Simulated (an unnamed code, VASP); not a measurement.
One calculation of LuMnIn, two programs

```
Lu In Mn
1.0
     4.73656    0.00000    0.00000
    -2.36828    4.10198    0.00000
     0.00000    0.00000    3.40074
Lu In Mn
1 1 1
Direct
  0.99799 0.00612 0.03074
  0.67177 0.32252 0.49322
  0.32865 0.66347 0.49749
```

Change from the starting cell: atoms moved at random, drawn with an rms of 0.05 Å.

Alike in both runs: task single point; functional PBE; k mesh 7 × 7 × 8; occupations fermi-dirac, width 0.05 eV; collinear spin, ferromagnetic start.

|  | VASP | unnamed code |
| --- | --- | --- |
| version | VASP 6.6.1 | unnamed code |
| potentials or method | VASP PAW PBE potentials, release 64 (Lu, In_d, Mn_pv) | unnamed-code PAW |
| plane-wave cutoff (eV) | 520 | 420 |
| valence electrons in the cell | 51 | 53 |

The unnamed code gave:

* gap on the k mesh at the Fermi level (eV): none
* pressure (GPa): 0.3
* largest component of the traceless stress (GPa): 0.33
* rms of the force components (eV/Å): 0.368
* net moment per atom (μB): 1.17
* size of the moment on the site where the two differ most (μB): 0.12

Question: What did VASP give for the same quantities?

Answer: gap on the k mesh at the Fermi level (eV): none; pressure (GPa): 0.5; largest component of the traceless stress (GPa): 0.33; rms of the force components (eV/Å): 0.369; net moment per atom (μB): 1.17; size of the moment on the site where the two differ most (μB): 0.14.

Site moments also hang on the region over which each program counts them. Atom by atom the forces differ by 0.002 eV/Å (rms over components). A gap of «none» marks a metal or a gap that the smearing closes. The two sets of potentials don't hold the same shells in valence.

Caveats: spin-orbit coupling is left out, which moves the levels of the heavy elements.

Cost of the runs:

|  | VASP | unnamed code |
| --- | --- | --- |
| wall time | not given | 169 s |
| run on | 1 core | 2 threads |
| processor | Intel Xeon 6975P-C (Granite Rapids) | Intel Xeon at 2.5 GHz (Skylake/Cascade Lake) |
| launch command | `mpirun -np 1 vasp_std > vasp.out` | `dft run input.yaml --threads 2 --pin off --max-ram 5120MiB --backend cpu --events-out ev --progress --plain --runs-dir out` |

Each run was timed once on a shared host, so it is rough. A time includes anything else that the run computed. The unnamed code was a development build. These times show the scale of the cost.
